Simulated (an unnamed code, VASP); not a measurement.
# AlCo: VASP beside the unnamed code, part 2 of 2

Aim: how closely do two programs agree when they are given the same cell, functional and k mesh? The cell is taken from a series of runs on this material, whose earlier steps may have relaxed, scaled, displaced or heated it; both programs get it as it stands.

VASP 6.6.1 and the unnamed code.

So far: The structure; the unnamed code: zone-centre phonons, LDA.

## 3. VASP: zone-centre phonons, LDA

Level of this step: LDA, no spin polarisation; plane waves and PAW (Al, Co) (VASP).

The same cell, functional (in two slightly different forms), mesh and smearing now go to VASP, with its own data sets.

Lines of VASP's logs that name or quote its potential files are left out.

Contents of INCAR:

```
SYSTEM = AlCo
PREC = Accurate
ENCUT = 600
EDIFF = 1E-08
NELM = 120
ISMEAR = 1
SIGMA = 0.2
LREAL = .FALSE.
ALGO = Normal
GGA = PW92
NBANDS = 12
LASPH = .TRUE.
LORBIT = 11
LWAVE = .FALSE.
LCHARG = .FALSE.
ISIF = 2
IBRION = 8
GGA_COMPAT = .FALSE.
KPAR = 2
```

Contents of POSCAR:

```
AlCo
1.0
    2.8451067249      0.0599608550      0.0000000000
    0.0599608550      2.8451067249      0.0000000000
    0.0000000000      0.0000000000      2.7581610714
Al Co
1 1
Direct
    0.0000000000      0.0000000000      0.0000000000
    0.5000000000      0.5000000000      0.5000000000
```

Contents of KPOINTS:

```
Automatic mesh
0
Gamma
16 16 16
0 0 0
```

Potentials, in the order of the species: Al and Co (LDA family, release 64).

Command:

```
mpirun -np 2 vasp_std
```

Numbers of over 12 decimals in the logs are rounded to 6 here.

What it wrote:

```text
[banner, memory and clock lines left out]
running    2 mpi-ranks, on    1 nodes
 distrk:  each k-point on    1 cores,    2 groups
 distr:  one band on    1 cores,    1 groups

 POSCAR found type information on POSCAR AlCo
 POSCAR found :  2 types and       2 ions
|                                                                             |
|               ----> ADVICE to this user running VASP <----                  |
|                                                                             |
|     You enforced a specific xc type in the INCAR file but a different       |
|     [... a line on the potential file left out ...]
|     I HOPE YOU KNOW WHAT YOU ARE DOING!                                     |
|                                                                             |

 LDA part: xc-table for (Slater(with rela. corr.)+PW92), standard interpolation
 POSCAR, INCAR and KPOINTS ok, starting setup
 FFT: planning ... GRIDC
 FFT: planning ... GRID_SOFT
 FFT: planning ... GRID
 WAVECAR not read
 entering main loop
       N       E                     dE             d eps       ncg     rms          rms(c)
DAV:   1     0.391051442526E+02    0.39105E+02   -0.59128E+03 16008   0.121E+03
DAV:   2    -0.135120751136E+02   -0.52617E+02   -0.48485E+02 16112   0.193E+02
DAV:   3    -0.152685827618E+02   -0.17565E+01   -0.17362E+01 19068   0.417E+01
DAV:   4    -0.152947176982E+02   -0.26135E-01   -0.26125E-01 17624   0.452E+00
DAV:   5    -0.152955100973E+02   -0.79240E-03   -0.79238E-03 19240   0.878E-01    0.125E+01
DAV:   6    -0.176858692631E+02   -0.23904E+01   -0.56872E+01 17604   0.105E+02    0.168E+01
DAV:   7    -0.137201745950E+02    0.39657E+01   -0.26921E+01 17748   0.675E+01    0.195E+00
DAV:   8    -0.136812046344E+02    0.38970E-01   -0.19018E-01 17116   0.355E+00    0.112E+00
DAV:   9    -0.136672019239E+02    0.14003E-01   -0.20007E-02 21656   0.178E+00    0.302E-01
DAV:  10    -0.136666737844E+02    0.52814E-03   -0.43784E-04 18032   0.172E-01    0.133E-01
DAV:  11    -0.136666602532E+02    0.13531E-04   -0.13764E-05 19168   0.332E-02    0.882E-03
DAV:  12    -0.136666590707E+02    0.11826E-05   -0.10240E-06 18720   0.727E-03    0.571E-03
DAV:  13    -0.136666590126E+02    0.58109E-07   -0.16141E-07 19152   0.300E-03    0.149E-03
DAV:  14    -0.136666590100E+02    0.25865E-08   -0.55984E-09 10688   0.897E-04
   1 F= -.13666659E+02 E0= -.13666684E+02  d E =0.750007E-04
 Linear response reoptimize wavefunctions to high precision
DAV:   1    -0.136666590098E+02    0.17030E-09   -0.13626E-09 12100   0.309E-04
DAV:   2    -0.136666590098E+02   -0.21828E-10   -0.14033E-10  8936   0.144E-04
 Linear response DOF=           4
 Linear response progress:
  Degree of freedom:   1/  4
       N       E                     dE             d eps       ncg     rms          rms(c)
RMM:   1    -0.622079204078E-02   -0.62208E-02    0.21116E-03 62528   0.660E-01
RMM:   2    -0.588412856110E-02    0.33666E-03   -0.42704E-05 40764   0.244E-01    0.634E-02
RMM:   3    -0.586041826057E-02    0.23710E-04   -0.13999E-04 45529   0.925E-02    0.303E-02
RMM:   4    -0.593226767196E-02   -0.71849E-04   -0.49015E-05 45285   0.524E-02    0.612E-03
RMM:   5    -0.593745195744E-02   -0.51843E-05   -0.35699E-06 46938   0.131E-02    0.218E-03
RMM:   6    -0.593794590767E-02   -0.49395E-06   -0.16286E-07 46462   0.327E-03    0.908E-04
RMM:   7    -0.593796650883E-02   -0.20601E-07   -0.17977E-08 43579   0.167E-03    0.615E-04
RMM:   8    -0.593801052588E-02   -0.44017E-07   -0.68573E-09 50544   0.554E-04    0.273E-04
RMM:   9    -0.593815260067E-02   -0.14207E-06   -0.62276E-10 51192   0.138E-04    0.752E-05
RMM:  10    -0.593815354533E-02   -0.94466E-09    0.20321E-10 50016   0.476E-05    0.142E-05
 first order change of Fermi-energy   0.10835E-03
 force on displaced ion       1 direction 1 :  -7.561   1.461   0.000
 Linear response progress:
  Degree of freedom:   2/  4
       N       E                     dE             d eps       ncg     rms          rms(c)
RMM:   1    -0.561907022443E-02   -0.56191E-02    0.28591E-04 34721   0.604E-01
RMM:   2    -0.534355306940E-02    0.27552E-03   -0.85976E-05 23216   0.211E-01    0.574E-02
RMM:   3    -0.533056365469E-02    0.12989E-04   -0.95583E-05 25463   0.774E-02    0.287E-02
RMM:   4    -0.539793213123E-02   -0.67368E-04   -0.41540E-05 25431   0.475E-02    0.554E-03
RMM:   5    -0.540164795932E-02   -0.37158E-05   -0.28293E-06 26266   0.117E-02    0.209E-03
RMM:   6    -0.540260836574E-02   -0.96041E-06   -0.10887E-07 26758   0.252E-03    0.605E-04
RMM:   7    -0.540267963338E-02   -0.71268E-07   -0.11188E-08 25283   0.104E-03    0.518E-04
RMM:   8    -0.540279588096E-02   -0.11625E-06   -0.13409E-09 25880   0.444E-04    0.264E-04
RMM:   9    -0.540294514339E-02   -0.14926E-06   -0.71466E-10 28345   0.152E-04    0.858E-06
RMM:  10    -0.540293295300E-02    0.12190E-07   -0.49735E-11 27870   0.427E-05    0.235E-05
RMM:  11    -0.540293558222E-02   -0.26292E-08    0.22520E-11 28103   0.161E-05    0.135E-06
 first order change of Fermi-energy   0.11455E-03
 force on displaced ion       1 direction 3 :   0.000   0.000  -7.587
 Linear response progress:
  Degree of freedom:   3/  4
       N       E                     dE             d eps       ncg     rms          rms(c)
RMM:   1    -0.169937966040E+00   -0.16994E+00   -0.10625E-01 41912   0.261E+00
RMM:   2    -0.169555684885E+00    0.38228E-03   -0.28114E-03 42127   0.562E-01    0.160E-01
RMM:   3    -0.169526561146E+00    0.29124E-04   -0.20510E-04 44430   0.116E-01    0.954E-02
RMM:   4    -0.169886978983E+00   -0.36042E-03   -0.17117E-04 47467   0.968E-02    0.745E-03
RMM:   5    -0.169867213947E+00    0.19765E-04   -0.55142E-06 48964   0.224E-02    0.436E-03
RMM:   6    -0.169855279130E+00    0.11935E-04   -0.36772E-07 44036   0.713E-03    0.314E-03
RMM:   7    -0.169842431138E+00    0.12848E-04   -0.10002E-07 42027   0.467E-03    0.419E-04
RMM:   8    -0.169838323158E+00    0.41080E-05   -0.24487E-08 51193   0.120E-03    0.110E-04
RMM:   9    -0.169837819672E+00    0.50349E-06   -0.23474E-09 50697   0.343E-04    0.300E-05
RMM:  10    -0.169838008353E+00   -0.18868E-06   -0.53437E-10 53155   0.951E-05    0.189E-05
RMM:  11    -0.169837923068E+00    0.85286E-07   -0.48491E-10 51640   0.453E-05    0.261E-06
RMM:  12    -0.169837927044E+00   -0.39769E-08   -0.41549E-10 52558   0.223E-05    0.852E-07
 first order change of Fermi-energy  -0.60910E-03
 force on displaced ion       2 direction 1 :  -7.564   1.461   0.000
 Linear response progress:
  Degree of freedom:   4/  4
       N       E                     dE             d eps       ncg     rms          rms(c)
RMM:   1    -0.168826918189E+00   -0.16883E+00   -0.10430E-01 23619   0.262E+00
RMM:   2    -0.168735552631E+00    0.91366E-04   -0.28530E-03 23624   0.551E-01    0.163E-01
RMM:   3    -0.168644754654E+00    0.90798E-04   -0.19300E-04 24964   0.116E-01    0.976E-02
RMM:   4    -0.168964260893E+00   -0.31951E-03   -0.21292E-04 26481   0.109E-01    0.748E-03
RMM:   5    -0.168943782229E+00    0.20479E-04   -0.59321E-06 27093   0.258E-02    0.605E-03
RMM:   6    -0.168934316309E+00    0.94659E-05   -0.45007E-07 24031   0.814E-03    0.424E-03
RMM:   7    -0.168904897354E+00    0.29419E-04   -0.11949E-07 24982   0.403E-03    0.242E-04
RMM:   8    -0.168904113947E+00    0.78341E-06   -0.18998E-08 28592   0.961E-04    0.178E-04
RMM:   9    -0.168905259983E+00   -0.11460E-05   -0.50698E-09 28274   0.417E-04    0.375E-05
RMM:  10    -0.168905021730E+00    0.23825E-06   -0.20469E-09 28989   0.125E-04    0.141E-05
RMM:  11    -0.168904974313E+00    0.47416E-07   -0.23170E-09 29863   0.452E-05    0.293E-06
RMM:  12    -0.168904987141E+00   -0.12828E-07   -0.22734E-09 28797   0.230E-05    0.960E-07
RMM:  13    -0.168904984677E+00    0.24641E-08   -0.22919E-09 26542   0.183E-05    0.275E-07
 first order change of Fermi-energy   0.24659E-02
 force on displaced ion       2 direction 3 :   0.000   0.000  -7.594
 Linear response finished
```

OUTCAR, selected parts (step 3):

```text
ion  position               nearest neighbor table
   1  0.000  0.000  0.000-   2 2.40   2 2.40   2 2.40   2 2.40   2 2.47   2 2.47   2 2.47   2 2.47

  LATTYP: Found a base centered orthorhombic cell.
 ALAT       =     3.9387910624
 B/A-ratio  =     1.0430576047
 C/A-ratio  =     0.7002557454

 Subroutine GETGRP returns: Found  8 space group operations
 (whereof  8 operations were pure point group operations)

The static configuration has the point symmetry D_2h.

 Found    657 irreducible k-points:

   k-points           NKPTS =    657   k-points in BZ     NKDIM =    657   number of bands    NBANDS=     12

   dimension x,y,z NGX =    24 NGY =   24 NGZ =   24
   dimension x,y,z NGXF=    48 NGYF=   48 NGZF=   48

   ENCUT  =  600.0 eV  44.10 Ry    6.64 a.u.   5.68  5.68  5.51*2*pi/ulx,y,z

   NELECT =      12.0000    total number of electrons

 k-points in reciprocal lattice and weights: Automatic mesh
   0.00000000  0.00000000  0.00000000       0.000
   0.06250000  0.00000000  0.00000000       0.001
   0.12500000  0.00000000  0.00000000       0.001
   0.18750000  0.00000000  0.00000000       0.001
   0.25000000  0.00000000  0.00000000       0.001
   0.31250000  0.00000000  0.00000000       0.001
   0.37500000  0.00000000  0.00000000       0.001
   0.43750000  0.00000000  0.00000000       0.001
   0.50000000  0.00000000  0.00000000       0.000
[...]
-0.43750000  0.43750000  0.50000000       0.000
   0.50000000  0.50000000  0.50000000       0.000

 average (electrostatic) potential at core
       1 -67.0125       2 -77.2525

  Total       -0.8555436     -0.8555436      0.0204502     -0.8751716      0.0000000      0.0000000
  in kB      -61.4227052    -61.4227052      1.4682002    -62.8318735      0.0000000      0.0000000
  external PRESSURE =     -40.4590701 kB  Pullay stress =       0.0000000 kB

  energy-cutoff  :      600.00
  volume of cell :       22.32
      direct lattice vectors                 reciprocal lattice vectors
     2.845106725  0.059960855  0.000000000     0.351636846 -0.007410775  0.000000000
     0.059960855  2.845106725  0.000000000    -0.007410775  0.351636846  0.000000000
     0.000000000  0.000000000  2.758161071     0.000000000  0.000000000  0.362560407

 POSITION                                       TOTAL-FORCE (eV/Angst)
 -----------------------------------------------------------------------------------
      0.00000      0.00000      0.00000         0.000000      0.000000      0.000000
      1.45253      1.45253      1.37908        -0.000000      0.000000      0.000000
 -----------------------------------------------------------------------------------
    total drift:                                0.000000     -0.000000     -0.000000

 Eigenvectors and eigenvalues of the dynamical matrix
 ----------------------------------------------------

   1 f  =   10.915522 THz    68.584250 2PiTHz  364.102635 cm-1    45.142953 meV
             X         Y         Z           dx          dy          dz
      0.000000  0.000000  0.000000     0.585616   -0.585616    0.000000
      1.452534  1.452534  1.379081    -0.396301    0.396301    0.000000

   2 f  =   10.010866 THz    62.900128 2PiTHz  333.926558 cm-1    41.401598 meV
             X         Y         Z           dx          dy          dz
      0.000000  0.000000  0.000000     0.000000    0.000000    0.828109
      1.452534  1.452534  1.379081     0.000000    0.000000   -0.560567

   3 f  =    8.976239 THz    56.399371 2PiTHz  299.415092 cm-1    37.122723 meV
             X         Y         Z           dx          dy          dz
      0.000000  0.000000  0.000000    -0.585606   -0.585606    0.000000
      1.452534  1.452534  1.379081     0.396315    0.396315    0.000000

   4 f/i=    0.000730 THz     0.004589 2PiTHz    0.024363 cm-1     0.003021 meV
             X         Y         Z           dx          dy          dz
      0.000000  0.000000  0.000000     0.396301   -0.396301    0.000000
      1.452534  1.452534  1.379081     0.585616   -0.585616    0.000000

   5 f/i=    0.000814 THz     0.005117 2PiTHz    0.027164 cm-1     0.003368 meV
             X         Y         Z           dx          dy          dz
      0.000000  0.000000  0.000000     0.396315    0.396315    0.000000
      1.452534  1.452534  1.379081     0.585606    0.585606    0.000000

   6 f/i=    0.002034 THz     0.012778 2PiTHz    0.067837 cm-1     0.008411 meV
             X         Y         Z           dx          dy          dz
      0.000000  0.000000  0.000000     0.000000    0.000000   -0.560567
      1.452534  1.452534  1.379081     0.000000    0.000000   -0.828109

 ELASTIC MODULI CONTR FROM IONIC RELAXATION (kBar)
 Direction    XX          YY          ZZ          XY          YZ          ZX
 --------------------------------------------------------------------------------
 XX           0.0000      0.0000      0.0000      0.0000      0.0000      0.0000
 YY           0.0000      0.0000      0.0000      0.0000      0.0000      0.0000
 ZZ           0.0000      0.0000      0.0000      0.0000      0.0000      0.0000
 XY           0.0000      0.0000      0.0000      0.0000      0.0000      0.0000
 YZ           0.0000      0.0000      0.0000      0.0000      0.0000      0.0000
 ZX           0.0000      0.0000      0.0000      0.0000      0.0000      0.0000
 --------------------------------------------------------------------------------
```

## 4. Differences

Known differences besides the potentials themselves: the data sets hold 20 valence electrons in the unnamed code (on its PAW soft_1 files) and 12 in VASP; the cutoff is 420 eV in the unnamed code and 600 eV in VASP; VASP's log shows a relativistic correction to its local exchange, the unnamed code's none. Total energies have different zeros and are not compared.

Both answers:

```
             quantity  unnamed  VASP  difference
optical mode 1 (cm⁻¹)   297.8  299.4     -0.56 %
optical mode 2 (cm⁻¹)   332.3  333.9     -0.48 %
optical mode 3 (cm⁻¹)   362.1  364.1     -0.55 %
```

Modes are paired by rising frequency, not by their patterns, so a pair may set unlike modes beside each other; they are those without the splitting of longitudinal modes.

## 5. Outcome

| Quantity | Value |
| --- | --- |
| r.m.s. difference of the optical zone-centre modes, each program's sorted by frequency (zone-centre phonons, LDA) | 1.8 cm⁻¹ |
| difference in optical mode 1 (zone-centre phonons, LDA) | -0.6 % |

The r.m.s. difference of the optical zone-centre modes, each program's sorted by frequency is 1.8 cm⁻¹ (zone-centre phonons, LDA). The data sets hold unlike numbers of valence electrons (20 in the unnamed code and 12 in VASP), so part of the differences may come from the potentials. Among the rows given in per cent, the largest difference of the zone-centre phonons, LDA pair is in optical mode 1, -0.6 %. Such differences can come from data sets, numerical settings and the points named under the comparisons, not from the functional's error against experiment.

[Lines on the potential files, build, host, timing and source positions are cut from VASP's logs without a mark.]

[Logs are printed without paths, hosts, clocks, repeated set-up lines and the standing remarks that a program may print on its own settings, such as how far it seeks lower states.]

[Hosts, paths, dates, database ids (printed as entryN), source tags and the programs' standing remarks are cut or masked in the printed files.]

[VASP runs that did not converge can be left out without a line of their own.]
